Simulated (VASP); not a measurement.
# RbCl (Fm-3m): thermal expansion, part 4 of 5

How fast does RbCl expand on heating, by the quasi-harmonic approximation? The start is a cell from a database of measured crystal structures.

VASP 6.6.1; PBEsol; plane waves and PAW (Rb_sv, Cl).

So far. Step 10 (Static energy at fixed volume, volume scale 0.98): Little changed from the start: no atom moved by 0.005 Å and no cell edge by 0.1 %.

The database entry behind the starting cell differs from later determinations by our own check (about 0.5 % short), so it need not match the best structure at ambient conditions.

## (11) Force constants in the supercell, volume scale 0.98

System of this step: RbCl. The cell holds 54 atoms: 27 Rb and 27 Cl. Cell: a = 13.797 Å, b = 13.797 Å, c = 13.797 Å, α = 60.0°, β = 60.0°, γ = 60.0°. It derives from RbCl, repeated 3×3×3.

INCAR

```
SYSTEM = RbCl
PREC = Accurate
ENCUT = 400
EDIFF = 1E-07
NELM = 100
ISMEAR = 0
SIGMA = 0.05
LREAL = .FALSE.
ALGO = Normal
GGA = PS
NBANDS = 264
LWAVE = .FALSE.
LCHARG = .FALSE.
KPAR = 4
IBRION = 6
NSW = 1
NFREE = 2
POTIM = 0.015
ISIF = 0
ADDGRID = .TRUE.
```

POSCAR

```
RbCl
1.0
    0.0000000000      9.7560785508      9.7560785508
    9.7560785508      0.0000000000      9.7560785508
    9.7560785508      9.7560785508      0.0000000000
Rb Cl
27 27
Direct
    0.0000000000      0.0000000000      0.0000000000
    0.0000000000      0.0000000000      0.3333333333
    0.0000000000      0.0000000000      0.6666666667
    0.0000000000      0.3333333333      0.0000000000
    0.0000000000      0.3333333333      0.3333333333
    0.0000000000      0.3333333333      0.6666666667
    0.0000000000      0.6666666667      0.0000000000
    0.0000000000      0.6666666667      0.3333333333
    0.0000000000      0.6666666667      0.6666666667
    0.3333333333      0.0000000000      0.0000000000
    0.3333333333      0.0000000000      0.3333333333
    0.3333333333      0.0000000000      0.6666666667
    0.3333333333      0.3333333333      0.0000000000
    0.3333333333      0.3333333333      0.3333333333
    0.3333333333      0.3333333333      0.6666666667
    0.3333333333      0.6666666667      0.0000000000
    0.3333333333      0.6666666667      0.3333333333
    0.3333333333      0.6666666667      0.6666666667
    0.6666666667      0.0000000000      0.0000000000
    0.6666666667      0.0000000000      0.3333333333
    0.6666666667      0.0000000000      0.6666666667
    0.6666666667      0.3333333333      0.0000000000
    0.6666666667      0.3333333333      0.3333333333
    0.6666666667      0.3333333333      0.6666666667
    0.6666666667      0.6666666667      0.0000000000
    0.6666666667      0.6666666667      0.3333333333
    0.6666666667      0.6666666667      0.6666666667
    0.1666666667      0.1666666667      0.1666666667
    0.1666666667      0.1666666667      0.5000000000
    0.1666666667      0.1666666667      0.8333333333
    0.1666666667      0.5000000000      0.1666666667
    0.1666666667      0.5000000000      0.5000000000
    0.1666666667      0.5000000000      0.8333333333
    0.1666666667      0.8333333333      0.1666666667
    0.1666666667      0.8333333333      0.5000000000
    0.1666666667      0.8333333333      0.8333333333
    0.5000000000      0.1666666667      0.1666666667
    0.5000000000      0.1666666667      0.5000000000
    0.5000000000      0.1666666667      0.8333333333
    0.5000000000      0.5000000000      0.1666666667
    0.5000000000      0.5000000000      0.5000000000
    0.5000000000      0.5000000000      0.8333333333
    0.5000000000      0.8333333333      0.1666666667
    0.5000000000      0.8333333333      0.5000000000
    0.5000000000      0.8333333333      0.8333333333
    0.8333333333      0.1666666667      0.1666666667
    0.8333333333      0.1666666667      0.5000000000
    0.8333333333      0.1666666667      0.8333333333
    0.8333333333      0.5000000000      0.1666666667
    0.8333333333      0.5000000000      0.5000000000
    0.8333333333      0.5000000000      0.8333333333
    0.8333333333      0.8333333333      0.1666666667
    0.8333333333      0.8333333333      0.5000000000
    0.8333333333      0.8333333333      0.8333333333
```

KPOINTS

```
Automatic mesh
0
Gamma
2 2 2
0 0 0
```

PAW data sets: Rb_sv and Cl (PBE family, release 64).

On the command line:

```sh
mpirun -np 12 vasp_std
```

What it wrote:

```text
[... set-up lines as in an earlier step ...]
 entering main loop
       N       E                     dE             d eps       ncg     rms          rms(c)
DAV:   1     0.298218514262E+04    0.29822E+04   -0.16425E+05  1584   0.115E+03
DAV:   2     0.125512207800E+03   -0.28567E+04   -0.27768E+04  2025   0.269E+02
DAV:   3    -0.184210745952E+03   -0.30972E+03   -0.30874E+03  1944   0.886E+01
DAV:   4    -0.193715524654E+03   -0.95048E+01   -0.94874E+01  2088   0.167E+01
[...]
DAV:  16    -0.186136787830E+03   -0.10240E-06   -0.40344E-07  1299   0.101E-03    0.968E-04
DAV:  17    -0.186136787707E+03    0.12273E-06   -0.74334E-08  1224   0.451E-04    0.510E-04
DAV:  18    -0.186136787738E+03   -0.30766E-07   -0.83166E-09  1017   0.219E-04
   1 F= -.18613679E+03 E0= -.18613679E+03  d E =-.288392E-13
[...]
2 F= -.18613657E+03 E0= -.18613657E+03  d E =-.260376E-13
[...]
3 F= -.18613657E+03 E0= -.18613657E+03  d E =-.268849E-13
[...]
4 F= -.18613659E+03 E0= -.18613659E+03  d E =-.272358E-13
[...]
5 F= -.18613659E+03 E0= -.18613659E+03  d E =-.235389E-13
 Finite differences progress:
  Degree of freedom:   2/  2
  Displacement:        2/  2
  Total:               4/  4
```

Elapsed: 21 min, on 12 MPI ranks of Intel Xeon 6975P-C (Granite Rapids), shared host; peak memory 19 GiB; 4.2 h of CPU time.

Parts of OUTCAR (step 11):

```text
 POSITION                                       TOTAL-FORCE (eV/Angst)
 -----------------------------------------------------------------------------------
      0.00000      0.00000      0.00000         0.000121      0.000633      0.000633
      3.25203      3.25203      0.00000        -0.001921     -0.000000      0.000017
      6.50405      6.50405      0.00000         0.000126      0.000631     -0.000631
      3.25203      0.00000      3.25203        -0.001921      0.000017     -0.000000
      6.50405      3.25203      3.25203        -0.008220     -0.000000     -0.000000
      9.75608      6.50405      3.25203         0.000467      0.000792     -0.000000
      6.50405      0.00000      6.50405         0.000126     -0.000631      0.000631
      9.75608      3.25203      6.50405         0.000467     -0.000000      0.000792
     13.00810      6.50405      6.50405        -0.000052     -0.000001     -0.000001
      0.00000      3.25203      3.25203        -0.009028     -0.000000     -0.000000
      3.25203      6.50405      3.25203        -0.001921     -0.000017     -0.000000
      6.50405      9.75608      3.25203         0.000473      0.000795     -0.000000
      3.25203      3.25203      6.50405        -0.001921     -0.000000     -0.000017
      6.50405      6.50405      6.50405         0.000126      0.000631      0.000631
[...]
-----------------------------------------------------------------------------------
    total drift:                                0.001369      0.000000     -0.000004

  FREE ENERGIE OF THE ION-ELECTRON SYSTEM (eV)
  ---------------------------------------------------
  free  energy   TOTEN  =      -186.1365850947 eV

  energy  without entropy=     -186.1365850947  energy(sigma->0) =     -186.13658509

[... 1 part as in an earlier step ...]

[... 2 further parts left out ...]
[key lines of the parts left out:]
E-fermi :  -1.5570
```

## (12) Static energy at fixed volume, volume scale 1.06

System of this step: RbCl. Symmetry: Fm-3m, No. 225, cubic system. The conventional cell has a = 6.676 Å, b = 6.676 Å, c = 6.676 Å, α = 90.00°, β = 90.00°, γ = 90.00°. Nearest to Rb lie 6 Cl at 3.34 Å. Nearest to Cl lie 6 Rb at 3.34 Å. Farther neighbours and most contacts between anions are not listed.

INCAR

```
SYSTEM = RbCl
PREC = Accurate
ENCUT = 400
EDIFF = 1E-08
NELM = 100
ISMEAR = 0
SIGMA = 0.05
LREAL = .FALSE.
ALGO = Normal
GGA = PS
NBANDS = 14
LORBIT = 11
LWAVE = .FALSE.
LCHARG = .FALSE.
KPAR = 12
IBRION = 2
NSW = 30
ISIF = 4
EDIFFG = -0.002
```

POSCAR

```
RbCl
1.0
    0.0000000000      3.3382123806      3.3382123806
    3.3382123806      0.0000000000      3.3382123806
    3.3382123806      3.3382123806      0.0000000000
Rb Cl
1 1
Direct
    0.0000000000      0.0000000000      0.0000000000
    0.5000000000      0.5000000000      0.5000000000
```

KPOINTS

```
Automatic mesh
0
Gamma
9 9 9
0 0 0
```

On the command line:

```sh
mpirun -np 12 vasp_std
```

What it wrote:

```text
[... set-up lines as in an earlier step ...]
 entering main loop
       N       E                     dE             d eps       ncg     rms          rms(c)
DAV:   1     0.748063636247E+02    0.74806E+02   -0.58953E+03   980   0.799E+02
DAV:   2    -0.210721138097E+01   -0.76914E+02   -0.70840E+02  1458   0.162E+02
DAV:   3    -0.708247583343E+01   -0.49753E+01   -0.49482E+01  1274   0.423E+01
DAV:   4    -0.720493446384E+01   -0.12246E+00   -0.12243E+00  1418   0.665E+00
[...]
DAV:  14    -0.688439157022E+01   -0.59270E-07   -0.14542E-07  1022   0.238E-03    0.276E-04
DAV:  15    -0.688439154318E+01    0.27045E-07   -0.92683E-09   952   0.652E-04    0.107E-04
DAV:  16    -0.688439155002E+01   -0.68383E-08   -0.18035E-09   784   0.291E-04
   1 F= -.68843916E+01 E0= -.68843916E+01  d E =-.688439E+01
[...]
reached required accuracy - stopping structural energy minimisation
```

Wall time 3.8 s (12 MPI ranks); peak memory 2.3 GiB; 37 s of CPU time.

From OUTCAR (step 12):

```text
  Total       -0.3901118     -0.3901118     -0.3901118     -0.0000000      0.0000000     -0.0000000
  in kB       -8.4009378     -8.4009378     -8.4009378     -0.0000000      0.0000000     -0.0000000
  external PRESSURE =      -8.4009378 kB  Pullay stress =       0.0000000 kB

 POSITION                                       TOTAL-FORCE (eV/Angst)
 -----------------------------------------------------------------------------------
      0.00000      0.00000      0.00000         0.000000      0.000000      0.000000
      3.33821      3.33821      3.33821        -0.000000     -0.000000     -0.000000
 -----------------------------------------------------------------------------------
    total drift:                                0.000000     -0.000000     -0.000000

  FREE ENERGIE OF THE ION-ELECTRON SYSTEM (eV)
  ---------------------------------------------------
  free  energy   TOTEN  =        -6.8843915500 eV

  energy  without entropy=       -6.8843915500  energy(sigma->0) =       -6.88439155

[... 2 parts as in an earlier step ...]

[... 2 further parts left out ...]
[key lines of the parts left out:]
E-fermi :  -1.7964
```

## (13) Force constants in the supercell, volume scale 1.06

System of this step: RbCl. The cell holds 54 atoms: 27 Rb and 27 Cl. Its edges and angles: a = 14.163 Å, b = 14.163 Å, c = 14.163 Å, α = 60.0°, β = 60.0°, γ = 60.0°. It derives from RbCl, repeated 3×3×3.

INCAR

```
SYSTEM = RbCl
PREC = Accurate
ENCUT = 400
EDIFF = 1E-07
NELM = 100
ISMEAR = 0
SIGMA = 0.05
LREAL = .FALSE.
ALGO = Normal
GGA = PS
NBANDS = 264
LWAVE = .FALSE.
LCHARG = .FALSE.
KPAR = 4
IBRION = 6
NSW = 1
NFREE = 2
POTIM = 0.015
ISIF = 0
ADDGRID = .TRUE.
```

POSCAR

```
RbCl
1.0
    0.0000000000     10.0146371418     10.0146371418
   10.0146371418      0.0000000000     10.0146371418
   10.0146371418     10.0146371418      0.0000000000
Rb Cl
27 27
Direct
    0.0000000000      0.0000000000      0.0000000000
    0.0000000000      0.0000000000      0.3333333333
    0.0000000000      0.0000000000      0.6666666667
    0.0000000000      0.3333333333      0.0000000000
    0.0000000000      0.3333333333      0.3333333333
    0.0000000000      0.3333333333      0.6666666667
    0.0000000000      0.6666666667      0.0000000000
    0.0000000000      0.6666666667      0.3333333333
    0.0000000000      0.6666666667      0.6666666667
    0.3333333333      0.0000000000      0.0000000000
    0.3333333333      0.0000000000      0.3333333333
    0.3333333333      0.0000000000      0.6666666667
    0.3333333333      0.3333333333      0.0000000000
    0.3333333333      0.3333333333      0.3333333333
    0.3333333333      0.3333333333      0.6666666667
    0.3333333333      0.6666666667      0.0000000000
    0.3333333333      0.6666666667      0.3333333333
    0.3333333333      0.6666666667      0.6666666667
    0.6666666667      0.0000000000      0.0000000000
    0.6666666667      0.0000000000      0.3333333333
    0.6666666667      0.0000000000      0.6666666667
    0.6666666667      0.3333333333      0.0000000000
    0.6666666667      0.3333333333      0.3333333333
    0.6666666667      0.3333333333      0.6666666667
    0.6666666667      0.6666666667      0.0000000000
    0.6666666667      0.6666666667      0.3333333333
    0.6666666667      0.6666666667      0.6666666667
    0.1666666667      0.1666666667      0.1666666667
    0.1666666667      0.1666666667      0.5000000000
    0.1666666667      0.1666666667      0.8333333333
    0.1666666667      0.5000000000      0.1666666667
    0.1666666667      0.5000000000      0.5000000000
    0.1666666667      0.5000000000      0.8333333333
    0.1666666667      0.8333333333      0.1666666667
    0.1666666667      0.8333333333      0.5000000000
    0.1666666667      0.8333333333      0.8333333333
    0.5000000000      0.1666666667      0.1666666667
    0.5000000000      0.1666666667      0.5000000000
    0.5000000000      0.1666666667      0.8333333333
    0.5000000000      0.5000000000      0.1666666667
    0.5000000000      0.5000000000      0.5000000000
    0.5000000000      0.5000000000      0.8333333333
    0.5000000000      0.8333333333      0.1666666667
    0.5000000000      0.8333333333      0.5000000000
    0.5000000000      0.8333333333      0.8333333333
    0.8333333333      0.1666666667      0.1666666667
    0.8333333333      0.1666666667      0.5000000000
    0.8333333333      0.1666666667      0.8333333333
    0.8333333333      0.5000000000      0.1666666667
    0.8333333333      0.5000000000      0.5000000000
    0.8333333333      0.5000000000      0.8333333333
    0.8333333333      0.8333333333      0.1666666667
    0.8333333333      0.8333333333      0.5000000000
    0.8333333333      0.8333333333      0.8333333333
```

KPOINTS

```
Automatic mesh
0
Gamma
2 2 2
0 0 0
```

On the command line:

```sh
mpirun -np 12 vasp_std
```

What it wrote:

```text
[... set-up lines as in an earlier step ...]
 entering main loop
       N       E                     dE             d eps       ncg     rms          rms(c)
DAV:   1     0.303217221638E+04    0.30322E+04   -0.16235E+05  1584   0.114E+03
DAV:   2     0.146462789244E+03   -0.28857E+04   -0.28069E+04  2061   0.268E+02
DAV:   3    -0.184317400977E+03   -0.33078E+03   -0.32974E+03  1926   0.900E+01
DAV:   4    -0.194009222880E+03   -0.96918E+01   -0.96747E+01  2025   0.172E+01
[...]
DAV:  14    -0.185882282350E+03   -0.10369E-05   -0.10304E-05  1938   0.499E-03    0.422E-03
DAV:  15    -0.185882282009E+03    0.34086E-06   -0.61953E-07  1755   0.108E-03    0.214E-03
DAV:  16    -0.185882281910E+03    0.99102E-07   -0.55382E-07  1569   0.116E-03
   1 F= -.18588228E+03 E0= -.18588228E+03  d E =-.788349E-18
[...]
2 F= -.18588212E+03 E0= -.18588212E+03  d E =-.725517E-18
[...]
3 F= -.18588212E+03 E0= -.18588212E+03  d E =-.650977E-18
[...]
4 F= -.18588213E+03 E0= -.18588213E+03  d E =-.727011E-18
[...]
5 F= -.18588213E+03 E0= -.18588213E+03  d E =-.768043E-18
 Finite differences progress:
  Degree of freedom:   2/  2
  Displacement:        2/  2
  Total:               4/  4
```

The job ended after 23 min (12 MPI ranks; peak memory 23 GiB; 4.6 h of CPU time).

From OUTCAR (step 13):

```text
 POSITION                                       TOTAL-FORCE (eV/Angst)
 -----------------------------------------------------------------------------------
      0.00000      0.00000      0.00000         0.000129      0.000535      0.000535
      3.33821      3.33821      0.00000        -0.002005      0.000000      0.000012
      6.67642      6.67642      0.00000         0.000132      0.000533     -0.000533
      3.33821      0.00000      3.33821        -0.002005      0.000012     -0.000000
      6.67642      3.33821      3.33821        -0.004685      0.000000     -0.000000
     10.01464      6.67642      3.33821         0.000412      0.000641     -0.000000
      6.67642      0.00000      6.67642         0.000132     -0.000533      0.000533
     10.01464      3.33821      6.67642         0.000412      0.000000      0.000641
     13.35285      6.67642      6.67642        -0.000015     -0.000001     -0.000001
      0.00000      3.33821      3.33821        -0.005254      0.000000     -0.000000
      3.33821      6.67642      3.33821        -0.002005     -0.000012      0.000000
      6.67642     10.01464      3.33821         0.000417      0.000646     -0.000000
      3.33821      3.33821      6.67642        -0.002005      0.000000     -0.000012
      6.67642      6.67642      6.67642         0.000132      0.000533      0.000533
[...]
-----------------------------------------------------------------------------------
    total drift:                               -0.000106      0.000001     -0.000004

  FREE ENERGIE OF THE ION-ELECTRON SYSTEM (eV)
  ---------------------------------------------------
  free  energy   TOTEN  =      -185.8821321370 eV

  energy  without entropy=     -185.8821321370  energy(sigma->0) =     -185.88213214

[... 1 part as in an earlier step ...]

[... 2 further parts left out ...]
[key lines of the parts left out:]
E-fermi :  -1.7978
```

Vibrational free energy against temperature:

```csv
temperature (K),vibrational free energy (meV/atom)
0,15.0
40,14.0
80,8.18
120,-1.96
160,-15.3
200,-31.1
240,-48.9
280,-68.5
320,-89.4
360,-112
400,-135
440,-160
480,-185
520,-211
```

## (14) Static energy at fixed volume, volume scale 1.08

System of this step: RbCl. It takes space group Fm-3m (No. 225, cubic). The conventional cell has a = 6.718 Å, b = 6.718 Å, c = 6.718 Å, α = 90.00°, β = 90.00°, γ = 90.00°. Nearest to Rb lie 6 Cl at 3.36 Å. Cl has 6 Rb at 3.36 Å nearest. Farther neighbours and most contacts between anions are not listed.

INCAR

```
SYSTEM = RbCl
PREC = Accurate
ENCUT = 400
EDIFF = 1E-08
NELM = 100
ISMEAR = 0
SIGMA = 0.05
LREAL = .FALSE.
ALGO = Normal
GGA = PS
NBANDS = 14
LORBIT = 11
LWAVE = .FALSE.
LCHARG = .FALSE.
KPAR = 12
IBRION = 2
NSW = 30
ISIF = 4
EDIFFG = -0.002
```

POSCAR

```
RbCl
1.0
    0.0000000000      3.3590767497      3.3590767497
    3.3590767497      0.0000000000      3.3590767497
    3.3590767497      3.3590767497      0.0000000000
Rb Cl
1 1
Direct
    0.0000000000      0.0000000000      0.0000000000
    0.5000000000      0.5000000000      0.5000000000
```

KPOINTS

```
Automatic mesh
0
Gamma
9 9 9
0 0 0
```

On the command line:

```sh
mpirun -np 12 vasp_std
```

What it wrote:

```text
[... set-up lines as in an earlier step ...]
 entering main loop
       N       E                     dE             d eps       ncg     rms          rms(c)
DAV:   1     0.769382796638E+02    0.76938E+02   -0.58373E+03   980   0.799E+02
DAV:   2    -0.177907472225E+01   -0.78717E+02   -0.70665E+02  1454   0.164E+02
DAV:   3    -0.707893516162E+01   -0.52999E+01   -0.52723E+01  1276   0.440E+01
DAV:   4    -0.720212527272E+01   -0.12319E+00   -0.12316E+00  1386   0.689E+00
[...]
DAV:  14    -0.687632263865E+01   -0.75549E-07   -0.15888E-07  1040   0.243E-03    0.271E-04
DAV:  15    -0.687632261127E+01    0.27381E-07   -0.88296E-09   970   0.604E-04    0.119E-04
DAV:  16    -0.687632261874E+01   -0.74785E-08   -0.20877E-09   838   0.304E-04
   1 F= -.68763226E+01 E0= -.68763226E+01  d E =-.687632E+01
[...]
reached required accuracy - stopping structural energy minimisation
```

Elapsed: 3.2 s, on 12 MPI ranks; peak memory 2.4 GiB.

From OUTCAR (step 14):

```text
  Total       -0.4991281     -0.4991281     -0.4991281      0.0000000     -0.0000000      0.0000000
  in kB      -10.5495235    -10.5495235    -10.5495235      0.0000000     -0.0000000      0.0000000
  external PRESSURE =     -10.5495235 kB  Pullay stress =       0.0000000 kB

 POSITION                                       TOTAL-FORCE (eV/Angst)
 -----------------------------------------------------------------------------------
      0.00000      0.00000      0.00000        -0.000000     -0.000000      0.000000
      3.35908      3.35908      3.35908         0.000000      0.000000     -0.000000
 -----------------------------------------------------------------------------------
    total drift:                                0.000000     -0.000000     -0.000000

  FREE ENERGIE OF THE ION-ELECTRON SYSTEM (eV)
  ---------------------------------------------------
  free  energy   TOTEN  =        -6.8763226187 eV

  energy  without entropy=       -6.8763226187  energy(sigma->0) =       -6.87632262

[... 2 parts as in an earlier step ...]

[... 2 further parts left out ...]
[key lines of the parts left out:]
E-fermi :  -1.9256
```

## (15) The series together

Times are for 12 MPI ranks of Intel Xeon 6975P-C (Granite Rapids), shared host. The series side by side:

```csv
no.,volume scale,energy at zero smearing (eV),pressure (GPa),time,memory (GiB)
1,0.98,-6.894,0.3410,3.6 s,2.1
2,1,-6.896,-0.01053,4 s,2.1
3,1.02,-6.894,-0.3217,3.4 s,2.1
4,1.04,-6.890,-0.5971,3.4 s,2.3
5,1.06,-6.884,-0.8401,3.8 s,2.3
6,1.08,-6.876,-1.055,3.2 s,2.4
```

(Part 4 of 5 ends here.)

[Lines on the potential files, build, host, timing and source positions are cut from VASP's logs without a mark.]

[Logs are printed without paths, hosts, clocks, repeated set-up lines and the standing remarks that a program may print on its own settings, such as how far it seeks lower states.]

[Hosts, paths, dates, database ids (printed as entryN), source tags and the programs' standing remarks are cut or masked in the printed files.]

[In band tables of VASP the shares of atoms and orbitals are scaled to a sum of 1 inside the atoms' spheres.]
